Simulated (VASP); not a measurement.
# LuTl3 (P1) in VASP: single point with r2SCAN

Aim: the single point of LuTl3 with r2SCAN.

All numbers are computed with VASP 6.6.1; they aren't measurements. Logs are shortened: lines on timing, memory, paths and dates and some standing lists are left out, and cuts for length are marked.

## (1) The cell of the first run

The typed cell holds 4 atoms: a = 4.644 Å, b = 4.474 Å, c = 4.652 Å, α = 89.53°, β = 88.81°, γ = 89.86°.

## (2) Single point, r2SCAN

POSCAR reads:

```
LuTl3
1.0
    4.6432500000      0.0055200000      0.0483600000
    0.0055200000      4.4738100000      0.0188300000
    0.0483600000      0.0188300000      4.6512300000
Lu Tl
1 3
Direct
    0.0078200000      0.9957900000      0.9897800000
    0.0081352315      0.5096419548      0.5160204764
    0.4989800000      0.9968400000      0.5132400000
    0.4985100000      0.4842200000      0.9845300000
```

INCAR.step1 reads:

```
SYSTEM = LuTl3
ALGO     = Normal         ! electronic algorithm
EDIFF    = 1E-4           ! SCF threshold, eV
ENCUT    = 520            ! plane-wave cutoff, eV
GGA      = PE             ! functional
ISMEAR   = -1             ! smearing method
LASPH    = .True.         ! aspherical terms in the spheres
LCHARG   = .False.        ! write CHGCAR
LREAL    = .False.        ! projectors in reciprocal space
LWAVE    = .True.         ! write WAVECAR
NBANDS   = 40             ! bands
NELM     = 100            ! most SCF steps
PREC     = Accurate       ! precision mode
SIGMA    = 0.15           ! smearing width, eV
```

INCAR.step2 reads:

```
SYSTEM = LuTl3
ALGO     = Normal         ! electronic algorithm
EDIFF    = 1E-6           ! SCF threshold, eV
ENCUT    = 520            ! plane-wave cutoff, eV
ISIF     = 2              ! what is computed and relaxed
ISMEAR   = -1             ! smearing method
ISTART   = 1            
LASPH    = .True.         ! aspherical terms in the spheres
LCHARG   = .False.        ! write CHGCAR
LMIXTAU  = .True.       
LREAL    = .False.        ! projectors in reciprocal space
LWAVE    = .False.        ! write WAVECAR
METAGGA  = R2SCAN         ! meta-GGA
NBANDS   = 40             ! bands
NELM     = 100            ! most SCF steps
PREC     = Accurate       ! precision mode
SIGMA    = 0.15           ! smearing width, eV
```

KPOINTS reads:

```
k-points
0
Gamma
  4 4 4
  0 0 0
```

Potentials or basis: VASP PAW PBE potentials, release 64 (Lu, Tl_d).

Command:

```console
cat potpaw_PBE.64/Lu/POTCAR potpaw_PBE.64/Tl_d/POTCAR > POTCAR
cp INCAR.step1 INCAR
mpirun -np 1 vasp_std > vasp.out
cp INCAR.step2 INCAR
mpirun -np 1 vasp_std > vasp.out
```

OUTCAR:

```text
SYSTEM = LuTl3
   EDIFF = 1E-6
   ENCUT = 520
   ISIF = 2
   ISMEAR = -1
   ISTART = 1
   LASPH = .True.
   LREAL = .False.
   METAGGA = R2SCAN
   NELM = 100
   PREC = Accurate

 ion  position               nearest neighbor table
   1  0.008  0.996  0.990-   2 3.11   3 3.15   4 3.16   2 3.17   4 3.22   4 3.23   2 3.26   3 3.27
                             4 3.30   3 3.36   3 3.37   2 3.37
   2  0.008  0.510  0.516-   1 3.11   3 3.16   1 3.17   4 3.19   4 3.19   3 3.21   3 3.23   1 3.26
                             3 3.30   4 3.33   1 3.37   4 3.46
   3  0.499  0.997  0.513-   4 3.10   1 3.15   2 3.16   4 3.16   2 3.21   2 3.23   1 3.27   4 3.27
                             2 3.30   1 3.36   1 3.37   4 3.38
   4  0.499  0.484  0.985-   3 3.10   3 3.16   1 3.16   2 3.19   2 3.19   1 3.22   1 3.23   3 3.27
                             1 3.30   2 3.33   3 3.38   2 3.46

  LATTYP: Found a triclinic cell.
 ALAT       =     4.6435051117
 B/A-ratio  =     1.4006261172
 C/A-ratio  =     1.7183438167
 COS(alpha) =     0.0008933569
 COS(beta)  =     0.5927070115
 COS(gamma) =     0.6990797337

  Lattice vectors:

 A1 = (  -4.6432500000,  -0.0055200000,  -0.0483600000)
 A2 = (  -4.5948900000,   0.0133100000,   4.6028700000)
 A3 = (  -4.6860900000,   4.4494600000,  -4.6807600000)

Analysis of symmetry for initial positions (statically):
=====================================================================
 Subroutine PRICEL returns:
 Original cell was already a primitive cell.

 Routine SETGRP: Setting up the symmetry group for a
 triclinic supercell.

 Subroutine GETGRP returns: Found  1 space group operations
 (whereof  1 operations were pure point group operations)
 out of a pool of  2 trial point group operations.

The static configuration has the point symmetry C_1 .

Analysis of symmetry for dynamics (positions and initial velocities):
=====================================================================
 Subroutine PRICEL returns:
 Original cell was already a primitive cell.

 Routine SETGRP: Setting up the symmetry group for a
 triclinic supercell.

 Subroutine GETGRP returns: Found  1 space group operations
 (whereof  1 operations were pure point group operations)
 out of a pool of  2 trial point group operations.

The dynamic configuration has the point symmetry C_1 .

 Subroutine INISYM returns: Found  1 space group operations
 (whereof  1 operations are pure point group operations),
 and found     1 'primitive' translations

----------------------------------------------------------------------------------------

                                     Primitive cell

  volume of cell :      96.6078

  direct lattice vectors                    reciprocal lattice vectors
     4.643250000  0.005520000  0.048360000     0.215390010 -0.000256337 -0.002238426
     0.005520000  4.473810000  0.018830000    -0.000256337  0.223527241 -0.000902261
     0.048360000  0.018830000  4.651230000    -0.002238426 -0.000902261  0.215023819

  length of vectors
     4.643505112  4.473853032  4.651519512     0.215401794  0.223529209  0.215037363

  position of ions in fractional coordinates (direct lattice)
     0.007820000  0.995790000  0.989780000
     0.008135231  0.509641955  0.516020476
     0.498980000  0.996840000  0.513240000
     0.498510000  0.484220000  0.984530000

  ion indices of the primitive-cell ions
   primitive index   ion index
                 1           1
                 2           2
                 3           3
                 4           4

----------------------------------------------------------------------------------------

 KPOINTS: k-points

Automatic generation of k-mesh.
 Grid dimensions read from file:
 generate k-points for:    4    4    4

 Generating k-lattice:

  Cartesian coordinates                     Fractional coordinates (reciprocal lattice)
     0.053847503 -0.000064084 -0.000559606     0.250000000 -0.000000000 -0.000000000
    -0.000064084  0.055881810 -0.000225565     0.000000000  0.250000000  0.000000000
    -0.000559606 -0.000225565  0.053755955     0.000000000  0.000000000  0.250000000

  Length of vectors
     0.053850448  0.055882302  0.053759341

  Shift w.r.t. Gamma in fractional coordinates (k-lattice)
     0.000000000  0.000000000  0.000000000

 Subroutine IBZKPT returns following result:
 ===========================================

 Found     36 irreducible k-points:

 Following reciprocal coordinates:
            Coordinates               Weight
  0.000000  0.000000  0.000000      1.000000
  0.250000  0.000000  0.000000      2.000000
  0.500000  0.000000  0.000000      1.000000
  0.000000  0.250000  0.000000      2.000000
  0.250000  0.250000  0.000000      2.000000
  0.500000  0.250000  0.000000      2.000000
[... 16 lines left out ...]
  0.000000 -0.250000  0.250000      2.000000
  0.250000 -0.250000  0.250000      2.000000
 [... further k-points ...]
   k-points           NKPTS =     36   k-points in BZ     NKDIM =     36   number of bands    NBANDS=     40
   number of dos      NEDOS =    301   number of ions     NIONS =      4
   total plane-waves  NPLWV =  46656
   dimension x,y,z NGX =    36 NGY =   36 NGZ =   36
   dimension x,y,z NGXF=    72 NGYF=   72 NGZF=   72
   ions per type =               1   3
   NGX,Y,Z   is equivalent  to a cutoff of  12.89, 13.38, 12.87 a.u.
   NGXF,Y,Z  is equivalent  to a cutoff of  25.78, 26.75, 25.73 a.u.
 SYSTEM =  LuTl3
   PREC   = accura    normal or accurate (medium, high low for compatibility)
   ISTART =      1    job   : 0-new  1-cont  2-samecut
   ICHARG =      0    charge: 1-file 2-atom 10-const
   ISPIN  =      1    spin polarized calculation?
   LNONCOLLINEAR =      F non collinear calculations
   LSORBIT =      F    spin-orbit coupling
   LASPH  =      T    aspherical Exc in radial PAW
   ENCUT  =  520.0 eV  38.22 Ry    6.18 a.u.   8.63  8.32  8.65*2*pi/ulx,y,z
   NELM   =    100;   NELMIN=  2; NELMDL=  0     # of ELM steps
   EDIFF  = 0.1E-05   stopping-criterion for ELM
   LREAL  =      F    real-space projection
   EDIFFG = 0.1E-04   stopping-criterion for IOM
   NSW    =      0    number of steps for IOM
   IBRION =     -1    ionic relax: 0-MD 1-quasi-New 2-CG
   NFREE  =      0    steps in history (QN), initial steepest desc. (CG)
   ISIF   =      2    stress and relaxation
   ISYM   =      2    0-nonsym 1-usesym 2-fastsym
   POTIM  = 0.5000    time-step for ionic-motion
   TEBEG  =    0.0;   TEEND  =   0.0 temperature during run
   PSTRESS=    0.0 pullay stress
   NELECT =      64.0000    total number of electrons
   NUPDOWN=      -1.0000    fix difference up-down
   EMIN   =  10.00;   EMAX   =-10.00  energy-range for DOS
   EFERMI =   0.00;   METHOD = LEGACY
   ISMEAR =    -1;   SIGMA  =   0.15  broadening in eV -4-tet -1-fermi 0-gaus
   EFERMI_NEDOS =   21; number of points for ismear=-14 and -15
   IALGO  =     38    algorithm
   IMIX   =      4    mixing-type and parameters
     AMIX     =   0.40;   BMIX     =  1.00
     AMIX_MAG =   1.60;   BMIX_MAG =  1.00
  volume/ion in A,a.u.               =      24.15       162.99
  Fermi-wavevector in a.u.,A,eV,Ry     =   1.427132  2.696888 27.711049  2.036705
  Thomas-Fermi vector in A             =   2.547334
   LORBIT       =      0    0 simple, 1 ext, 2 COOP (PROOUT), +10 PAW based schemes
   METAGGA = R2SCAN    functional components
   LHFCALC =     F    Hartree Fock is set to
   AEXX    =    0.0000 exact exchange contribution
   IVDW    =     0    specifies the selected vdW correction
   LEPSILON=     F    determine dielectric tensor
   LRPA    =     F    only Hartree local field effects (RPA)
 non-spin polarized calculation
  energy-cutoff  :      520.00
  volume of cell :       96.61
 maximum number of plane-waves:      2620
 NGX is ok and might be reduce to    36
   NGX = 17   NGY = 17   NGZ = 17

 number of electron      63.9999994 magnetization

 Free energy of the ion-electron system (eV)
  ---------------------------------------------------
  ext. energy  EPLUGINS =         0.00000000
  ---------------------------------------------------
  free energy    TOTEN  =      -198.27090474 eV

  energy without entropy =     -198.17015957  energy(sigma->0) =     -198.22053216

 E-fermi :   7.4001     XC(G=0): -12.1249

 val. band max:        7.2950583267   @ k =   0.5000   0.0000   0.5000
 cond. band min:       7.4249642314   @ k =   0.0000   0.2500   0.5000
 fundamental gap:      0.1299059046
 Fermi energy:         7.4000660157

 k-point     1 :       0.0000    0.0000    0.0000
  band No.  band energies     occupation
      1     -51.4372      2.00000
      2     -21.4713      2.00000
      3     -21.4588      2.00000
      4     -21.4340      2.00000
      5      -5.6258      2.00000
      6      -5.6041      2.00000
[... 32 lines left out ...]
     39      11.4314      0.00000
     40      11.8003      0.00000

 k-point     2 :       0.2500    0.0000    0.0000
  band No.  band energies     occupation
      1     -51.4372      2.00000
      2     -21.4757      2.00000
      3     -21.4631      2.00000
      4     -21.4346      2.00000
      5      -5.5692      2.00000
      6      -5.5054      2.00000
[... 32 lines left out ...]
     39      12.3676      0.00000
     40      12.6039      0.00000

 k-point     3 :       0.5000    0.0000    0.0000
  band No.  band energies     occupation
      1     -51.4371      2.00000
      2     -21.4823      2.00000
      3     -21.4652      2.00000
      4     -21.4352      2.00000
      5      -5.5293      2.00000
      6      -5.3324      2.00000
[... 32 lines left out ...]
     39      11.8335      0.00000
     40      11.9459      0.00000

 k-point     4 :       0.0000    0.2500    0.0000
  band No.  band energies     occupation
      1     -51.4371      2.00000
      2     -21.4719      2.00000
      3     -21.4593      2.00000
      4     -21.4456      2.00000
      5      -5.5028      2.00000
      6      -5.4786      2.00000
[... 32 lines left out ...]
     39      12.7329      0.00000
     40      12.8276      0.00000
[... 772 lines left out ...]
     39      12.5841      0.00000
     40      13.0754      0.00000

 k-point    23 :       0.0000   -0.2500    0.2500
  band No.  band energies     occupation
      1     -51.4371      2.00000
      2     -21.4766      2.00000
      3     -21.4613      2.00000
      4     -21.4456      2.00000
      5      -5.4611      2.00000
      6      -5.4396      2.00000
[... 32 lines left out ...]
     39      12.6384      0.00000
     40      12.9504      0.00000

 k-point    24 :       0.2500   -0.2500    0.2500
  band No.  band energies     occupation
      1     -51.4370      2.00000
      2     -21.4783      2.00000
      3     -21.4647      2.00000
      4     -21.4449      2.00000
      5      -5.5006      2.00000
      6      -5.3712      2.00000
[... 32 lines left out ...]
     39      13.5020      0.00000
     40      13.5576      0.00000

 [... further k-points ...]

------------------------ aborting loop because EDIFF is reached ----------------------------------------

  FORCE on cell =-STRESS in cart. coord.  units (eV):
  Direction    XX          YY          ZZ          XY          YZ          ZX
  --------------------------------------------------------------------------------------
  -------------------------------------------------------------------------------------
  Total        2.7068830      3.8269873      2.6560287      0.0138678      0.0116794     -0.1541185
  in kB       44.8918683     63.4680578     44.0484830      0.2299884      0.1936951     -2.5559536
  external PRESSURE =      50.8028030 kB  Pullay stress =       0.0000000 kB

 VOLUME and BASIS-vectors are now :
 -----------------------------------------------------------------------------
  energy-cutoff  :      520.00
  volume of cell :       96.61
      direct lattice vectors                 reciprocal lattice vectors
     4.643250000  0.005520000  0.048360000     0.215390010 -0.000256337 -0.002238426
     0.005520000  4.473810000  0.018830000    -0.000256337  0.223527241 -0.000902261
     0.048360000  0.018830000  4.651230000    -0.002238426 -0.000902261  0.215023819

 POSITION                                       TOTAL-FORCE (eV/Angst)
 -----------------------------------------------------------------------------------
      0.08967      4.47366      4.62282        -0.255856      0.034681      0.667713
      0.06554      2.28980      2.41012        -0.179065     -0.230323     -0.653344
      2.34721      4.47209      2.43010         0.240623      0.006104     -0.626000
      2.36499      2.18760      4.61250         0.194298      0.189538      0.611631
 -----------------------------------------------------------------------------------
    total drift:                                0.000178      0.021592      0.019031

  FREE ENERGIE OF THE ION-ELECTRON SYSTEM (eV)
  ---------------------------------------------------
  free  energy   TOTEN  =      -198.2709047408 eV

  energy  without entropy=     -198.1701595726  energy(sigma->0) =     -198.22053216
```

Run time: 3.4 min. Hardware: 1 thread of Intel Xeon 6975P-C (Granite Rapids), shared host; peak memory 0.3 GiB.

What came out:

| Quantity | Value |
| --- | --- |
| Free energy | -198.2709 eV |
| Pressure | 5.1 GPa |
| Largest force | 0.716 eV/Å |
| Band gap on the k mesh | zero (bands 32 and 33 overlap by 3.32 eV) |

Forces in eV/Å, atoms in the order of the input:
```
Lu  -0.256  0.035  0.668
Tl  -0.179 -0.230 -0.653
Tl   0.241  0.006 -0.626
Tl   0.194  0.190  0.612
```

Caveat: the cell stands under pressure; the PAW data sets were made with another functional, which shifts forces and pressure a little; spin-orbit coupling is left out, which moves the levels of the heavy elements.
